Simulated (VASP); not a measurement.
# CsH (Pm-3m) in VASP: settings compared, part 7 of 8

VASP 6.6.1.

### Step 92. Equation of state, PBE, 27.00 Å³/atom

INCAR

```
ADDGRID = False
ALGO = Normal
EDIFF = 1E-6
ENCUT = 450
GGA = PE
ISIF = 2
ISMEAR = -1
LASPH = True
LCHARG = False
LREAL = False
LWAVE = False
NELM = 100
PREC = Accurate
SIGMA = 0.2
```

KPOINTS

```
k-points
0
Gamma
  15 15 15
```

POSCAR

```
CsH
1.0
    3.7798361196      0.0000000000      0.0000000000
    0.0000000000      3.7798361196      0.0000000000
    0.0000000000      0.0000000000      3.7798361196
Cs H
1 1
Direct
    0.0000000000      0.0000000000      0.0000000000
    0.5000000000      0.5000000000      0.5000000000
```

On the command line:

```console
$ cat potpaw_PBE.64/Cs_sv/POTCAR potpaw_PBE.64/H/POTCAR > POTCAR
$ mpirun -np 1 vasp_std > vasp.out
```

Wall time 29 s (1 thread of Intel Xeon Platinum 8259CL at 2.50GHz (Skylake/Cascade Lake), shared host); peak memory 0.19 GiB.

The run converged, but some of its settings lie outside the range that counts as converged, so its numbers aren't taken as properties of the crystal.

What came out:

```
Free energy            : -4.4377 eV
Pressure               : 0.8 GPa
Band gap on the k mesh : 2.81 eV, indirect (least direct gap 2.82 eV)
```

Caveat: spin-orbit coupling is left out, which moves the levels of the heavy elements; an odd mesh through Γ misses points on the zone boundary, where band edges often lie.

### Step 93. Equation of state, PBE, 28.67 Å³/atom

INCAR is that of step 92.

KPOINTS is that of step 92.

POSCAR

```
CsH
1.0
    3.8562170240      0.0000000000      0.0000000000
    0.0000000000      3.8562170240      0.0000000000
    0.0000000000      0.0000000000      3.8562170240
Cs H
1 1
Direct
    0.0000000000      0.0000000000      0.0000000000
    0.5000000000      0.5000000000      0.5000000000
```

Potentials or basis: VASP PAW PBE potentials, release 64 (Cs_sv, H).

On the command line:

```console
$ cat potpaw_PBE.64/Cs_sv/POTCAR potpaw_PBE.64/H/POTCAR > POTCAR
$ mpirun -np 1 vasp_std > vasp.out
```

It took 31 s on 1 thread of Intel Xeon Platinum 8259CL at 2.50GHz (Skylake/Cascade Lake), shared host; peak memory 0.19 GiB.

These settings aren't checked as converged: the numbers below hold their error.

What came out:

```yaml
Free_energy: -4.4472 eV
Pressure: 0.0 GPa
Band_gap_on_the_k_mesh: 2.67 eV, indirect (least direct gap 2.84 eV)
```

Caveat: spin-orbit coupling is left out, which moves the levels of the heavy elements; an odd mesh through Γ misses points on the zone boundary, where band edges often lie.

### Step 94. Equation of state, PBE, 27.00 Å³/atom

INCAR: that of step 93 with these lines changed.

```diff
@@ -13,2 +13,2 @@
 PREC = Accurate
-SIGMA = 0.2
+SIGMA = 0.05
```

KPOINTS is that of step 93.

POSCAR

```
CsH
1.0
    3.7798361196      0.0000000000      0.0000000000
    0.0000000000      3.7798361196      0.0000000000
    0.0000000000      0.0000000000      3.7798361196
Cs H
1 1
Direct
    0.0000000000      0.0000000000      0.0000000000
    0.5000000000      0.5000000000      0.5000000000
```

On the command line:

```console
$ cat potpaw_PBE.64/Cs_sv/POTCAR potpaw_PBE.64/H/POTCAR > POTCAR
$ mpirun -np 1 vasp_std > vasp.out
```

Run time: 28 s. Hardware: 1 thread of Intel Xeon Platinum 8259CL at 2.50GHz (Skylake/Cascade Lake), shared host; peak memory 0.19 GiB.

These settings aren't checked as converged: the numbers below hold their error.

Results:

| Property | Result |
| --- | --- |
| Free energy | -4.4377 eV |
| Pressure | 0.8 GPa |
| Band gap on the k mesh | 2.81 eV, indirect (least direct gap 2.82 eV) |

Caveat: spin-orbit coupling is left out, which moves the levels of the heavy elements; an odd mesh through Γ misses points on the zone boundary, where band edges often lie.

### Step 95. Equation of state, PBE, 28.67 Å³/atom

INCAR is that of step 94.

KPOINTS is that of step 94.

POSCAR

```
CsH
1.0
    3.8562170240      0.0000000000      0.0000000000
    0.0000000000      3.8562170240      0.0000000000
    0.0000000000      0.0000000000      3.8562170240
Cs H
1 1
Direct
    0.0000000000      0.0000000000      0.0000000000
    0.5000000000      0.5000000000      0.5000000000
```

On the command line:

```console
$ cat potpaw_PBE.64/Cs_sv/POTCAR potpaw_PBE.64/H/POTCAR > POTCAR
$ mpirun -np 1 vasp_std > vasp.out
```

Wall time 29 s (1 thread of Intel Xeon Platinum 8259CL at 2.50GHz (Skylake/Cascade Lake), shared host); peak memory 0.19 GiB.

The run converged, but some of its settings lie outside the range that counts as converged, so its numbers aren't taken as properties of the crystal.

Results:

* Free energy: -4.4471 eV
* Pressure: 0.0 GPa
* Band gap on the k mesh: 2.67 eV, indirect (least direct gap 2.84 eV)

Caveat: spin-orbit coupling is left out, which moves the levels of the heavy elements; an odd mesh through Γ misses points on the zone boundary, where band edges often lie.

### Step 96. Equation of state, PBE, 27.00 Å³/atom

INCAR: that of step 95 with these lines changed.

```diff
@@ -13,2 +13,2 @@
 PREC = Accurate
-SIGMA = 0.05
+SIGMA = 0.02
```

KPOINTS is that of step 95.

POSCAR

```
CsH
1.0
    3.7798361196      0.0000000000      0.0000000000
    0.0000000000      3.7798361196      0.0000000000
    0.0000000000      0.0000000000      3.7798361196
Cs H
1 1
Direct
    0.0000000000      0.0000000000      0.0000000000
    0.5000000000      0.5000000000      0.5000000000
```

Potentials or basis: VASP PAW PBE potentials, release 64 (Cs_sv, H).

On the command line:

```console
$ cat potpaw_PBE.64/Cs_sv/POTCAR potpaw_PBE.64/H/POTCAR > POTCAR
$ mpirun -np 1 vasp_std > vasp.out
```

Run time: 31 s. Hardware: 1 thread of Intel Xeon Platinum 8259CL at 2.50GHz (Skylake/Cascade Lake), shared host; peak memory 0.19 GiB.

The run converged, but some of its settings lie outside the range that counts as converged, so its numbers aren't taken as properties of the crystal.

Results:

* Free energy: -4.4377 eV
* Pressure: 0.8 GPa
* Band gap on the k mesh: 2.81 eV, indirect (least direct gap 2.82 eV)

Caveat: spin-orbit coupling is left out, which moves the levels of the heavy elements; an odd mesh through Γ misses points on the zone boundary, where band edges often lie.

### Step 97. Equation of state, PBE, 28.67 Å³/atom

INCAR is that of step 96.

KPOINTS is that of step 96.

POSCAR

```
CsH
1.0
    3.8562170240      0.0000000000      0.0000000000
    0.0000000000      3.8562170240      0.0000000000
    0.0000000000      0.0000000000      3.8562170240
Cs H
1 1
Direct
    0.0000000000      0.0000000000      0.0000000000
    0.5000000000      0.5000000000      0.5000000000
```

On the command line:

```console
$ cat potpaw_PBE.64/Cs_sv/POTCAR potpaw_PBE.64/H/POTCAR > POTCAR
$ mpirun -np 1 vasp_std > vasp.out
```

Wall time 28 s (1 thread of Intel Xeon Platinum 8259CL at 2.50GHz (Skylake/Cascade Lake), shared host); peak memory 0.19 GiB.

These settings aren't checked as converged: the numbers below hold their error.

Results:

- Free energy: -4.4471 eV
- Pressure: 0.0 GPa
- Band gap on the k mesh: 2.67 eV, indirect (least direct gap 2.84 eV)

Caveat: spin-orbit coupling is left out, which moves the levels of the heavy elements; an odd mesh through Γ misses points on the zone boundary, where band edges often lie.

### Step 98. Equation of state, PBE, 27.00 Å³/atom

INCAR: that of step 97 with these lines changed.

```diff
@@ -6,3 +6,3 @@
 ISIF = 2
-ISMEAR = -1
+ISMEAR = -5
 LASPH = True
@@ -13,2 +13,2 @@
 PREC = Accurate
-SIGMA = 0.02
+SIGMA = 0.1
```

KPOINTS is that of step 97.

POSCAR

```
CsH
1.0
    3.7798361196      0.0000000000      0.0000000000
    0.0000000000      3.7798361196      0.0000000000
    0.0000000000      0.0000000000      3.7798361196
Cs H
1 1
Direct
    0.0000000000      0.0000000000      0.0000000000
    0.5000000000      0.5000000000      0.5000000000
```

On the command line:

```console
$ cat potpaw_PBE.64/Cs_sv/POTCAR potpaw_PBE.64/H/POTCAR > POTCAR
$ mpirun -np 1 vasp_std > vasp.out
```

It took 30 s on 1 thread of Intel Xeon Platinum 8259CL at 2.50GHz (Skylake/Cascade Lake), shared host; peak memory 0.19 GiB.

The run converged, but some of its settings lie outside the range that counts as converged, so its numbers aren't taken as properties of the crystal.

What came out:

```yaml
Free_energy: -4.4377 eV
Pressure: 0.8 GPa
Band_gap_on_the_k_mesh: 2.81 eV, indirect (least direct gap 2.82 eV)
```

Caveat: spin-orbit coupling is left out, which moves the levels of the heavy elements; an odd mesh through Γ misses points on the zone boundary, where band edges often lie.

### Step 99. Equation of state, PBE, 28.67 Å³/atom

INCAR is that of step 98.

KPOINTS is that of step 98.

POSCAR

```
CsH
1.0
    3.8562170240      0.0000000000      0.0000000000
    0.0000000000      3.8562170240      0.0000000000
    0.0000000000      0.0000000000      3.8562170240
Cs H
1 1
Direct
    0.0000000000      0.0000000000      0.0000000000
    0.5000000000      0.5000000000      0.5000000000
```

Potentials or basis: VASP PAW PBE potentials, release 64 (Cs_sv, H).

On the command line:

```console
$ cat potpaw_PBE.64/Cs_sv/POTCAR potpaw_PBE.64/H/POTCAR > POTCAR
$ mpirun -np 1 vasp_std > vasp.out
```

Run time: 28 s. Hardware: 1 thread of Intel Xeon Platinum 8259CL at 2.50GHz (Skylake/Cascade Lake), shared host; peak memory 0.19 GiB.

The run converged, but some of its settings lie outside the range that counts as converged, so its numbers aren't taken as properties of the crystal.

Results:

```yaml
Free_energy: -4.4471 eV
Pressure: 0.0 GPa
Band_gap_on_the_k_mesh: 2.67 eV, indirect (least direct gap 2.84 eV)
```

Caveat: spin-orbit coupling is left out, which moves the levels of the heavy elements; an odd mesh through Γ misses points on the zone boundary, where band edges often lie.

### Step 100. Equation of state, PBE, 27.00 Å³/atom

INCAR: that of step 99 with these lines changed.

```diff
@@ -6,3 +6,3 @@
 ISIF = 2
-ISMEAR = -5
+ISMEAR = 0
 LASPH = True
```

KPOINTS is that of step 99.

POSCAR

```
CsH
1.0
    3.7798361196      0.0000000000      0.0000000000
    0.0000000000      3.7798361196      0.0000000000
    0.0000000000      0.0000000000      3.7798361196
Cs H
1 1
Direct
    0.0000000000      0.0000000000      0.0000000000
    0.5000000000      0.5000000000      0.5000000000
```

On the command line:

```console
$ cat potpaw_PBE.64/Cs_sv/POTCAR potpaw_PBE.64/H/POTCAR > POTCAR
$ mpirun -np 1 vasp_std > vasp.out
```

Wall time 28 s (1 thread of Intel Xeon Platinum 8259CL at 2.50GHz (Skylake/Cascade Lake), shared host); peak memory 0.19 GiB.

These settings aren't checked as converged: the numbers below hold their error.

What came out:

```
Free energy            : -4.4377 eV
Pressure               : 0.8 GPa
Band gap on the k mesh : 2.81 eV, indirect (least direct gap 2.82 eV)
```

Caveat: spin-orbit coupling is left out, which moves the levels of the heavy elements; an odd mesh through Γ misses points on the zone boundary, where band edges often lie.

### Step 101. Equation of state, PBE, 28.67 Å³/atom

INCAR is that of step 100.

KPOINTS is that of step 100.

POSCAR

```
CsH
1.0
    3.8562170240      0.0000000000      0.0000000000
    0.0000000000      3.8562170240      0.0000000000
    0.0000000000      0.0000000000      3.8562170240
Cs H
1 1
Direct
    0.0000000000      0.0000000000      0.0000000000
    0.5000000000      0.5000000000      0.5000000000
```

On the command line:

```console
$ cat potpaw_PBE.64/Cs_sv/POTCAR potpaw_PBE.64/H/POTCAR > POTCAR
$ mpirun -np 1 vasp_std > vasp.out
```

Run time: 31 s. Hardware: 1 thread of Intel Xeon Platinum 8259CL at 2.50GHz (Skylake/Cascade Lake), shared host; peak memory 0.19 GiB.

These settings aren't checked as converged: the numbers below hold their error.

What came out:

| Quantity | Value |
| --- | --- |
| Free energy | -4.4471 eV |
| Pressure | 0.0 GPa |
| Band gap on the k mesh | 2.67 eV, indirect (least direct gap 2.84 eV) |

Caveat: spin-orbit coupling is left out, which moves the levels of the heavy elements; an odd mesh through Γ misses points on the zone boundary, where band edges often lie.

### Step 102. Equation of state, PBE, 27.00 Å³/atom

INCAR: that of step 101 with these lines changed.

```diff
@@ -6,3 +6,3 @@
 ISIF = 2
-ISMEAR = 0
+ISMEAR = 1
 LASPH = True
```

KPOINTS is that of step 101.

POSCAR

```
CsH
1.0
    3.7798361196      0.0000000000      0.0000000000
    0.0000000000      3.7798361196      0.0000000000
    0.0000000000      0.0000000000      3.7798361196
Cs H
1 1
Direct
    0.0000000000      0.0000000000      0.0000000000
    0.5000000000      0.5000000000      0.5000000000
```

Potentials or basis: VASP PAW PBE potentials, release 64 (Cs_sv, H).

On the command line:

```console
$ cat potpaw_PBE.64/Cs_sv/POTCAR potpaw_PBE.64/H/POTCAR > POTCAR
$ mpirun -np 1 vasp_std > vasp.out
```

It took 30 s on 1 thread of Intel Xeon Platinum 8259CL at 2.50GHz (Skylake/Cascade Lake), shared host; peak memory 0.19 GiB.

These settings aren't checked as converged: the numbers below hold their error.

What came out:

```yaml
Free_energy: -4.4377 eV
Pressure: 0.8 GPa
Band_gap_on_the_k_mesh: 2.81 eV, indirect (least direct gap 2.82 eV)
```

Caveat: spin-orbit coupling is left out, which moves the levels of the heavy elements; an odd mesh through Γ misses points on the zone boundary, where band edges often lie.

### Step 103. Equation of state, PBE, 28.67 Å³/atom

INCAR is that of step 102.

KPOINTS is that of step 102.

POSCAR

```
CsH
1.0
    3.8562170240      0.0000000000      0.0000000000
    0.0000000000      3.8562170240      0.0000000000
    0.0000000000      0.0000000000      3.8562170240
Cs H
1 1
Direct
    0.0000000000      0.0000000000      0.0000000000
    0.5000000000      0.5000000000      0.5000000000
```

On the command line:

```console
$ cat potpaw_PBE.64/Cs_sv/POTCAR potpaw_PBE.64/H/POTCAR > POTCAR
$ mpirun -np 1 vasp_std > vasp.out
```

Wall time 28 s (1 thread of Intel Xeon Platinum 8259CL at 2.50GHz (Skylake/Cascade Lake), shared host); peak memory 0.19 GiB.

These settings aren't checked as converged: the numbers below hold their error.

Results:

| Item | Value |
| --- | --- |
| Free energy | -4.4471 eV |
| Pressure | 0.0 GPa |
| Band gap on the k mesh | 2.67 eV, indirect (least direct gap 2.84 eV) |

Caveat: spin-orbit coupling is left out, which moves the levels of the heavy elements; an odd mesh through Γ misses points on the zone boundary, where band edges often lie.

### Step 104. Equation of state, PBE, 27.00 Å³/atom

INCAR: that of step 103 with these lines changed.

```diff
@@ -3,6 +3,6 @@
 EDIFF = 1E-6
-ENCUT = 450
+ENCUT = 550
 GGA = PE
 ISIF = 2
-ISMEAR = 1
+ISMEAR = -1
 LASPH = True
```

KPOINTS is that of step 103.

POSCAR

```
CsH
1.0
    3.7798361196      0.0000000000      0.0000000000
    0.0000000000      3.7798361196      0.0000000000
    0.0000000000      0.0000000000      3.7798361196
Cs H
1 1
Direct
    0.0000000000      0.0000000000      0.0000000000
    0.5000000000      0.5000000000      0.5000000000
```

On the command line:

```console
$ cat potpaw_PBE.64/Cs_sv/POTCAR potpaw_PBE.64/H/POTCAR > POTCAR
$ mpirun -np 1 vasp_std > vasp.out
```

Wall time 47 s (1 thread of Intel Xeon Platinum 8259CL at 2.50GHz (Skylake/Cascade Lake), shared host); peak memory 0.22 GiB.

These settings aren't checked as converged: the numbers below hold their error.

Results:

| Property | Result |
| --- | --- |
| Free energy | -4.4383 eV |
| Pressure | 0.9 GPa |
| Band gap on the k mesh | 2.81 eV, indirect (least direct gap 2.82 eV) |

Caveat: spin-orbit coupling is left out, which moves the levels of the heavy elements; an odd mesh through Γ misses points on the zone boundary, where band edges often lie.

### Step 105. Equation of state, PBE, 28.67 Å³/atom

INCAR is that of step 104.

KPOINTS is that of step 104.

POSCAR

```
CsH
1.0
    3.8562170240      0.0000000000      0.0000000000
    0.0000000000      3.8562170240      0.0000000000
    0.0000000000      0.0000000000      3.8562170240
Cs H
1 1
Direct
    0.0000000000      0.0000000000      0.0000000000
    0.5000000000      0.5000000000      0.5000000000
```

Potentials or basis: VASP PAW PBE potentials, release 64 (Cs_sv, H).

On the command line:

```console
$ cat potpaw_PBE.64/Cs_sv/POTCAR potpaw_PBE.64/H/POTCAR > POTCAR
$ mpirun -np 1 vasp_std > vasp.out
```

It took 41 s on 1 thread of Intel Xeon Platinum 8259CL at 2.50GHz (Skylake/Cascade Lake), shared host; peak memory 0.22 GiB.

The run converged, but some of its settings lie outside the range that counts as converged, so its numbers aren't taken as properties of the crystal.

Results:

* Free energy: -4.4477 eV
* Pressure: 0.0 GPa
* Band gap on the k mesh: 2.67 eV, indirect (least direct gap 2.84 eV)

Caveat: spin-orbit coupling is left out, which moves the levels of the heavy elements; an odd mesh through Γ misses points on the zone boundary, where band edges often lie.

### Step 106. Equation of state, PBE, 27.00 Å³/atom

INCAR: that of step 105 with these lines changed.

```diff
@@ -12,3 +12,3 @@
 NELM = 100
-PREC = Accurate
+PREC = Low
 SIGMA = 0.1
```

KPOINTS is that of step 105.

POSCAR

```
CsH
1.0
    3.7798361196      0.0000000000      0.0000000000
    0.0000000000      3.7798361196      0.0000000000
    0.0000000000      0.0000000000      3.7798361196
Cs H
1 1
Direct
    0.0000000000      0.0000000000      0.0000000000
    0.5000000000      0.5000000000      0.5000000000
```

On the command line:

```console
$ cat potpaw_PBE.64/Cs_sv/POTCAR potpaw_PBE.64/H/POTCAR > POTCAR
$ mpirun -np 1 vasp_std > vasp.out
```

It took 20 s on 1 thread of Intel Xeon Platinum 8259CL at 2.50GHz (Skylake/Cascade Lake), shared host; peak memory 0.17 GiB.

The run converged, but some of its settings lie outside the range that counts as converged, so its numbers aren't taken as properties of the crystal.

What came out:

| Property | Result |
| --- | --- |
| Free energy | -4.4380 eV |
| Pressure | 0.9 GPa |
| Band gap on the k mesh | 2.81 eV, indirect (least direct gap 2.82 eV) |

Caveat: spin-orbit coupling is left out, which moves the levels of the heavy elements; an odd mesh through Γ misses points on the zone boundary, where band edges often lie.

### Step 107. Equation of state, PBE, 28.67 Å³/atom

INCAR is that of step 106.

KPOINTS is that of step 106.

POSCAR

```
CsH
1.0
    3.8562170240      0.0000000000      0.0000000000
    0.0000000000      3.8562170240      0.0000000000
    0.0000000000      0.0000000000      3.8562170240
Cs H
1 1
Direct
    0.0000000000      0.0000000000      0.0000000000
    0.5000000000      0.5000000000      0.5000000000
```

On the command line:

```console
$ cat potpaw_PBE.64/Cs_sv/POTCAR potpaw_PBE.64/H/POTCAR > POTCAR
$ mpirun -np 1 vasp_std > vasp.out
```

Run time: 18 s. Hardware: 1 thread of Intel Xeon Platinum 8259CL at 2.50GHz (Skylake/Cascade Lake), shared host; peak memory 0.17 GiB.

These settings aren't checked as converged: the numbers below hold their error.

What came out:

| Item | Value |
| --- | --- |
| Free energy | -4.4480 eV |
| Pressure | 0.1 GPa |
| Band gap on the k mesh | 2.67 eV, indirect (least direct gap 2.84 eV) |

Caveat: spin-orbit coupling is left out, which moves the levels of the heavy elements; an odd mesh through Γ misses points on the zone boundary, where band edges often lie.

### Step 108. Equation of state, PBE, 27.00 Å³/atom

INCAR: that of step 107 with these lines changed.

```diff
@@ -12,3 +12,3 @@
 NELM = 100
-PREC = Low
+PREC = Normal
 SIGMA = 0.1
```

KPOINTS is that of step 107.

POSCAR

```
CsH
1.0
    3.7798361196      0.0000000000      0.0000000000
    0.0000000000      3.7798361196      0.0000000000
    0.0000000000      0.0000000000      3.7798361196
Cs H
1 1
Direct
    0.0000000000      0.0000000000      0.0000000000
    0.5000000000      0.5000000000      0.5000000000
```

Potentials or basis: VASP PAW PBE potentials, release 64 (Cs_sv, H).

On the command line:

```console
$ cat potpaw_PBE.64/Cs_sv/POTCAR potpaw_PBE.64/H/POTCAR > POTCAR
$ mpirun -np 1 vasp_std > vasp.out
```

Run time: 16 s. Hardware: 1 thread of Intel Xeon Platinum 8259CL at 2.50GHz (Skylake/Cascade Lake), shared host; peak memory 0.19 GiB.

These settings aren't checked as converged: the numbers below hold their error.

What came out:

- Free energy: -4.4383 eV
- Pressure: 0.9 GPa
- Band gap on the k mesh: 2.81 eV, indirect (least direct gap 2.82 eV)

Caveat: spin-orbit coupling is left out, which moves the levels of the heavy elements; an odd mesh through Γ misses points on the zone boundary, where band edges often lie.

### Step 109. Equation of state, PBE, 28.67 Å³/atom

INCAR is that of step 108.

KPOINTS is that of step 108.

POSCAR

```
CsH
1.0
    3.8562170240      0.0000000000      0.0000000000
    0.0000000000      3.8562170240      0.0000000000
    0.0000000000      0.0000000000      3.8562170240
Cs H
1 1
Direct
    0.0000000000      0.0000000000      0.0000000000
    0.5000000000      0.5000000000      0.5000000000
```

On the command line:

```console
$ cat potpaw_PBE.64/Cs_sv/POTCAR potpaw_PBE.64/H/POTCAR > POTCAR
$ mpirun -np 1 vasp_std > vasp.out
```

It took 22 s on 1 thread of Intel Xeon Platinum 8259CL at 2.50GHz (Skylake/Cascade Lake), shared host; peak memory 0.19 GiB.

These settings aren't checked as converged: the numbers below hold their error.

What came out:

```yaml
Free_energy: -4.4477 eV
Pressure: 0.0 GPa
Band_gap_on_the_k_mesh: 2.67 eV, indirect (least direct gap 2.84 eV)
```

Caveat: spin-orbit coupling is left out, which moves the levels of the heavy elements; an odd mesh through Γ misses points on the zone boundary, where band edges often lie.

[end of part 7 of 8]
